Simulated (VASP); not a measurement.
# LiLaO3 (Pm-3m) in VASP: a series of runs

The runs below take LiLaO3 through single point, with PBEsol.

Everything below comes from runs of VASP 6.6.1. Logs are shortened: lines on timing, memory, paths and dates and some standing lists are left out, and cuts for length are marked.

## (1) The cell of the first run

Symmetry: Pm-3m, No. 221, cubic system. The conventional cell has a = 3.854 Å, b = 3.854 Å, c = 3.854 Å, α = 90.00°, β = 90.00°, γ = 90.00°. Li (site symmetry m-3m) has 6 O at 1.93 Å within 2.6 Å. La (site symmetry m-3m) has 12 O at 2.73 Å and 8 Li at 3.34 Å within 3.6 Å. Within 2.6 Å of O (site symmetry 4/mmm) lie 2 Li at 1.93 Å.

## (2) Single point, PBEsol

Contents of INCAR:

```
SYSTEM = LiLaO3
PREC     = Accurate       ! precision mode
ENCUT    = 520            ! plane-wave cutoff, eV
EDIFF    = 1E-7           ! SCF threshold, eV
ISMEAR   = -1             ! smearing method
SIGMA    = 0.1            ! smearing width, eV
LREAL    = .FALSE.        ! projectors in reciprocal space
LASPH    = .TRUE.         ! aspherical terms in the spheres
NELM     = 60             ! most SCF steps
ALGO     = Normal         ! electronic algorithm
ISIF     = 2              ! what is computed and relaxed
LWAVE    = .FALSE.        ! write WAVECAR
LCHARG   = .FALSE.        ! write CHGCAR
GGA      = PS             ! functional
NBANDS   = 24             ! bands
```

Contents of KPOINTS:

```
regular mesh
0
G
  6 6 6
  0 0 0
```

Contents of POSCAR:

```
LiLaO3
1.0
    3.8542254327      0.0000000000      0.0000000000
    0.0000000000      3.8542254327      0.0000000000
    0.0000000000      0.0000000000      3.8542254327
Li La O
1 1 3
Direct
    0.5000000000      0.5000000000      0.5000000000
    0.0000000000      0.0000000000      0.0000000000
    0.5000000000      0.5000000000      0.0000000000
    0.5000000000      0.0000000000      0.5000000000
    0.0000000000      0.5000000000      0.5000000000
```

Potentials or basis: VASP PAW PBE potentials, release 64 (Li_sv, La, O).

The run is started by

```console
$ cat potpaw_PBE.64/Li_sv/POTCAR potpaw_PBE.64/La/POTCAR potpaw_PBE.64/O/POTCAR > POTCAR
$ mpirun -np 1 vasp_std > vasp.out
```

OUTCAR:

```text
SYSTEM = LiLaO3
   PREC = Accurate
   ENCUT = 520
   EDIFF = 1E-7
   ISMEAR = -1
   LREAL = .FALSE.
   LASPH = .TRUE.
   NELM = 60
   ISIF = 2
   GGA = PS

 ion  position               nearest neighbor table
   1  0.500  0.500  0.500-   3 1.93   4 1.93   5 1.93   3 1.93   4 1.93   5 1.93
   2  0.000  0.000  0.000-   3 2.73   4 2.73   5 2.73   4 2.73   5 2.73   3 2.73   5 2.73   5 2.73
                             3 2.73   4 2.73   4 2.73   3 2.73
   3  0.500  0.500  0.000-   1 1.93   1 1.93   2 2.73   2 2.73   2 2.73   2 2.73
   4  0.500  0.000  0.500-   1 1.93   1 1.93   2 2.73   2 2.73   2 2.73   2 2.73
   5  0.000  0.500  0.500-   1 1.93   1 1.93   2 2.73   2 2.73   2 2.73   2 2.73

  LATTYP: Found a simple cubic cell.
 ALAT       =     3.8542254327

  Lattice vectors:

 A1 = (   3.8542254327,   0.0000000000,   0.0000000000)
 A2 = (   0.0000000000,   3.8542254327,   0.0000000000)
 A3 = (   0.0000000000,   0.0000000000,   3.8542254327)

Analysis of symmetry for initial positions (statically):
=====================================================================
 Subroutine PRICEL returns:
 Original cell was already a primitive cell.

 Routine SETGRP: Setting up the symmetry group for a
 simple cubic supercell.

 Subroutine GETGRP returns: Found 48 space group operations
 (whereof 48 operations were pure point group operations)
 out of a pool of 48 trial point group operations.

The static configuration has the point symmetry O_h .

Analysis of symmetry for dynamics (positions and initial velocities):
=====================================================================
 Subroutine PRICEL returns:
 Original cell was already a primitive cell.

 Routine SETGRP: Setting up the symmetry group for a
 simple cubic supercell.

 Subroutine GETGRP returns: Found 48 space group operations
 (whereof 48 operations were pure point group operations)
 out of a pool of 48 trial point group operations.

The dynamic configuration has the point symmetry O_h .

 Subroutine INISYM returns: Found 48 space group operations
 (whereof 48 operations are pure point group operations),
 and found     1 'primitive' translations

----------------------------------------------------------------------------------------

                                     Primitive cell

  volume of cell :      57.2547

  direct lattice vectors                    reciprocal lattice vectors
     3.854225433  0.000000000  0.000000000     0.259455503  0.000000000  0.000000000
     0.000000000  3.854225433  0.000000000     0.000000000  0.259455503  0.000000000
     0.000000000  0.000000000  3.854225433     0.000000000  0.000000000  0.259455503

  length of vectors
     3.854225433  3.854225433  3.854225433     0.259455503  0.259455503  0.259455503

  position of ions in fractional coordinates (direct lattice)
     0.500000000  0.500000000  0.500000000
     0.000000000  0.000000000  0.000000000
     0.500000000  0.500000000  0.000000000
     0.500000000  0.000000000  0.500000000
     0.000000000  0.500000000  0.500000000

  ion indices of the primitive-cell ions
   primitive index   ion index
                 1           1
                 2           2
                 3           3
                 4           4
                 5           5

----------------------------------------------------------------------------------------

 KPOINTS: regular mesh

Automatic generation of k-mesh.
 Grid dimensions read from file:
 generate k-points for:    6    6    6

 Generating k-lattice:

  Cartesian coordinates                     Fractional coordinates (reciprocal lattice)
     0.043242584  0.000000000  0.000000000     0.166666667  0.000000000  0.000000000
     0.000000000  0.043242584  0.000000000     0.000000000  0.166666667  0.000000000
     0.000000000  0.000000000  0.043242584     0.000000000  0.000000000  0.166666667

  Length of vectors
     0.043242584  0.043242584  0.043242584

  Shift w.r.t. Gamma in fractional coordinates (k-lattice)
     0.000000000  0.000000000  0.000000000

 Subroutine IBZKPT returns following result:
 ===========================================

 Found     20 irreducible k-points:

 Following reciprocal coordinates:
            Coordinates               Weight
  0.000000  0.000000  0.000000      1.000000
  0.166667  0.000000  0.000000      6.000000
  0.333333  0.000000  0.000000      6.000000
  0.500000  0.000000  0.000000      3.000000
  0.166667  0.166667  0.000000     12.000000
  0.333333  0.166667  0.000000     24.000000
[... 12 lines left out ...]
  0.500000  0.500000  0.333333      6.000000
  0.500000  0.500000  0.500000      1.000000
   k-points           NKPTS =     20   k-points in BZ     NKDIM =     20   number of bands    NBANDS=     24
   number of dos      NEDOS =    301   number of ions     NIONS =      5
   total plane-waves  NPLWV =  27000
   dimension x,y,z NGX =    30 NGY =   30 NGZ =   30
   dimension x,y,z NGXF=    60 NGYF=   60 NGZF=   60
   ions per type =               1   1   3
   NGX,Y,Z   is equivalent  to a cutoff of  12.94, 12.94, 12.94 a.u.
   NGXF,Y,Z  is equivalent  to a cutoff of  25.88, 25.88, 25.88 a.u.
 SYSTEM =  LiLaO3
   PREC   = accura    normal or accurate (medium, high low for compatibility)
   ISTART =      0    job   : 0-new  1-cont  2-samecut
   ICHARG =      2    charge: 1-file 2-atom 10-const
   ISPIN  =      1    spin polarized calculation?
   LNONCOLLINEAR =      F non collinear calculations
   LSORBIT =      F    spin-orbit coupling
   LASPH  =      T    aspherical Exc in radial PAW
   ENCUT  =  520.0 eV  38.22 Ry    6.18 a.u.   7.17  7.17  7.17*2*pi/ulx,y,z
   NELM   =     60;   NELMIN=  2; NELMDL= -5     # of ELM steps
   EDIFF  = 0.1E-06   stopping-criterion for ELM
   LREAL  =      F    real-space projection
   EDIFFG = 0.1E-05   stopping-criterion for IOM
   NSW    =      0    number of steps for IOM
   IBRION =     -1    ionic relax: 0-MD 1-quasi-New 2-CG
   NFREE  =      0    steps in history (QN), initial steepest desc. (CG)
   ISIF   =      2    stress and relaxation
   ISYM   =      2    0-nonsym 1-usesym 2-fastsym
   POTIM  = 0.5000    time-step for ionic-motion
   TEBEG  =    0.0;   TEEND  =   0.0 temperature during run
   PSTRESS=    0.0 pullay stress
   NELECT =      32.0000    total number of electrons
   NUPDOWN=      -1.0000    fix difference up-down
   EMIN   =  10.00;   EMAX   =-10.00  energy-range for DOS
   EFERMI =   0.00;   METHOD = LEGACY
   ISMEAR =    -1;   SIGMA  =   0.10  broadening in eV -4-tet -1-fermi 0-gaus
   EFERMI_NEDOS =   21; number of points for ismear=-14 and -15
   IALGO  =     38    algorithm
   IMIX   =      4    mixing-type and parameters
     AMIX     =   0.40;   BMIX     =  1.00
     AMIX_MAG =   1.60;   BMIX_MAG =  1.00
  volume/ion in A,a.u.               =      11.45        77.27
  Fermi-wavevector in a.u.,A,eV,Ry     =   1.348511  2.548316 24.741935  1.818481
  Thomas-Fermi vector in A             =   2.476174
   LORBIT       =      0    0 simple, 1 ext, 2 COOP (PROOUT), +10 PAW based schemes
   GGA     = PS    functional components
   LHFCALC =     F    Hartree Fock is set to
   AEXX    =    0.0000 exact exchange contribution
   IVDW    =     0    specifies the selected vdW correction
   LEPSILON=     F    determine dielectric tensor
   LRPA    =     F    only Hartree local field effects (RPA)
 non-spin polarized calculation
  energy-cutoff  :      520.00
  volume of cell :       57.25
 maximum number of plane-waves:      1568
 NGX is ok and might be reduce to    30
   NGX = 15   NGY = 15   NGZ = 15

 number of electron      32.0000021 magnetization

 Free energy of the ion-electron system (eV)
  ---------------------------------------------------
  ext. energy  EPLUGINS =         0.00000000
  ---------------------------------------------------
  free energy    TOTEN  =       -32.76983056 eV

  energy without entropy =      -32.57127941  energy(sigma->0) =      -32.67055498

 E-fermi :   5.0180     XC(G=0): -11.2907

 val. band max:        5.0092465672   @ k =   0.1667   0.0000   0.0000
 cond. band min:       5.0343161401   @ k =   0.5000   0.3333   0.3333
 fundamental gap:      0.0250695730
 Fermi energy:         5.0179696837

 k-point     1 :       0.0000    0.0000    0.0000
  band No.  band energies     occupation
      1     -35.9513      2.00000
      2     -25.3268      2.00000
      3     -11.7004      2.00000
      4     -10.3281      2.00000
      5     -10.3281      2.00000
      6      -8.8188      2.00000
[... 16 lines left out ...]
     23       9.8487      0.00000
     24      10.0440      0.00000

 k-point     2 :       0.1667    0.0000    0.0000
  band No.  band energies     occupation
      1     -35.9506      2.00000
      2     -25.3102      2.00000
      3     -11.8333      2.00000
      4     -10.5995      2.00000
      5     -10.3134      2.00000
      6      -8.7869      2.00000
[... 16 lines left out ...]
     23       9.9727      0.00000
     24       9.9727      0.00000

 k-point     3 :       0.3333    0.0000    0.0000
  band No.  band energies     occupation
      1     -35.9496      2.00000
      2     -25.2765      2.00000
      3     -12.1425      2.00000
      4     -10.8629      2.00000
      5     -10.2842      2.00000
      6      -8.7217      2.00000
[... 16 lines left out ...]
     23       9.9299      0.00000
     24       9.9299      0.00000
[... 406 lines left out ...]
 k-point    19 :       0.5000    0.5000    0.3333
  band No.  band energies     occupation
      1     -35.9459      2.00000
      2     -25.1596      2.00000
      3     -11.1915      2.00000
      4     -11.1915      2.00000
      5     -10.9487      2.00000
      6      -9.1625      2.00000
[... 16 lines left out ...]
     23       9.8807      0.00000
     24       9.9006      0.00000

 k-point    20 :       0.5000    0.5000    0.5000
  band No.  band energies     occupation
      1     -35.9455      2.00000
      2     -25.1464      2.00000
      3     -10.9634      2.00000
      4     -10.9634      2.00000
      5     -10.9634      2.00000
      6      -9.3388      2.00000
[... 16 lines left out ...]
     23       9.9810      0.00000
     24       9.9810      0.00000

------------------------ aborting loop because EDIFF is reached ----------------------------------------

  FORCE on cell =-STRESS in cart. coord.  units (eV):
  Direction    XX          YY          ZZ          XY          YZ          ZX
  --------------------------------------------------------------------------------------
  -------------------------------------------------------------------------------------
  Total       -3.6376552     -3.6376552     -3.6376552      0.0000000      0.0000000      0.0000000
  in kB     -101.7936713   -101.7936713   -101.7936713      0.0000000      0.0000000      0.0000000
  external PRESSURE =    -101.7936713 kB  Pullay stress =       0.0000000 kB

 VOLUME and BASIS-vectors are now :
 -----------------------------------------------------------------------------
  energy-cutoff  :      520.00
  volume of cell :       57.25
      direct lattice vectors                 reciprocal lattice vectors
     3.854225433  0.000000000  0.000000000     0.259455503  0.000000000  0.000000000
     0.000000000  3.854225433  0.000000000     0.000000000  0.259455503  0.000000000
     0.000000000  0.000000000  3.854225433     0.000000000  0.000000000  0.259455503

 POSITION                                       TOTAL-FORCE (eV/Angst)
 -----------------------------------------------------------------------------------
      1.92711      1.92711      1.92711         0.000000      0.000000      0.000000
      0.00000      0.00000      0.00000         0.000000      0.000000      0.000000
      1.92711      1.92711      0.00000         0.000000      0.000000      0.000000
      1.92711      0.00000      1.92711         0.000000      0.000000      0.000000
      0.00000      1.92711      1.92711         0.000000      0.000000      0.000000
 -----------------------------------------------------------------------------------
    total drift:                                0.000000      0.000000     -0.000000

  FREE ENERGIE OF THE ION-ELECTRON SYSTEM (eV)
  ---------------------------------------------------
  free  energy   TOTEN  =       -32.7698305568 eV

  energy  without entropy=      -32.5712794065  energy(sigma->0) =      -32.67055498
```

Wall time 47 s (1 thread of Intel Xeon 6975P-C (Granite Rapids), shared host); peak memory 0.19 GiB.

Results:

| Property | Result |
| --- | --- |
| Free energy | -32.7698 eV |
| Band gap on the k mesh | zero (band 16 reaches 5.35 eV, above the bottom of band 17 at 4.65 eV) |

Levels at points of the mesh, in eV from the Fermi level:
```csv
k point,band 13,band 14,band 15,band 16,band 17,band 18,band 19,band 20
"(0.00, 0.00, 0.00)",-1.10,-1.10,0.33,0.33,0.33,3.69,3.69,4.66
"(0.50, 0.00, 0.00)",-1.19,-1.18,-1.18,-0.36,-0.36,4.37,4.57,4.63
"(0.50, 0.50, 0.00)",-1.88,-1.00,-1.00,0.09,0.16,4.39,4.39,4.67
"(0.50, 0.50, 0.50)",0.11,0.11,0.11,0.19,0.19,4.51,4.51,4.51
```

Caveat: the cutoff is under 1.25 times the usual one of these potentials, so pressure, stress and relaxed cells hold a basis-set (Pulay) error; the PAW data sets were made with another functional, which shifts forces and pressure a little; spin-orbit coupling is left out, which moves the levels of the heavy elements.

(Part 1 of 2 ends here.)
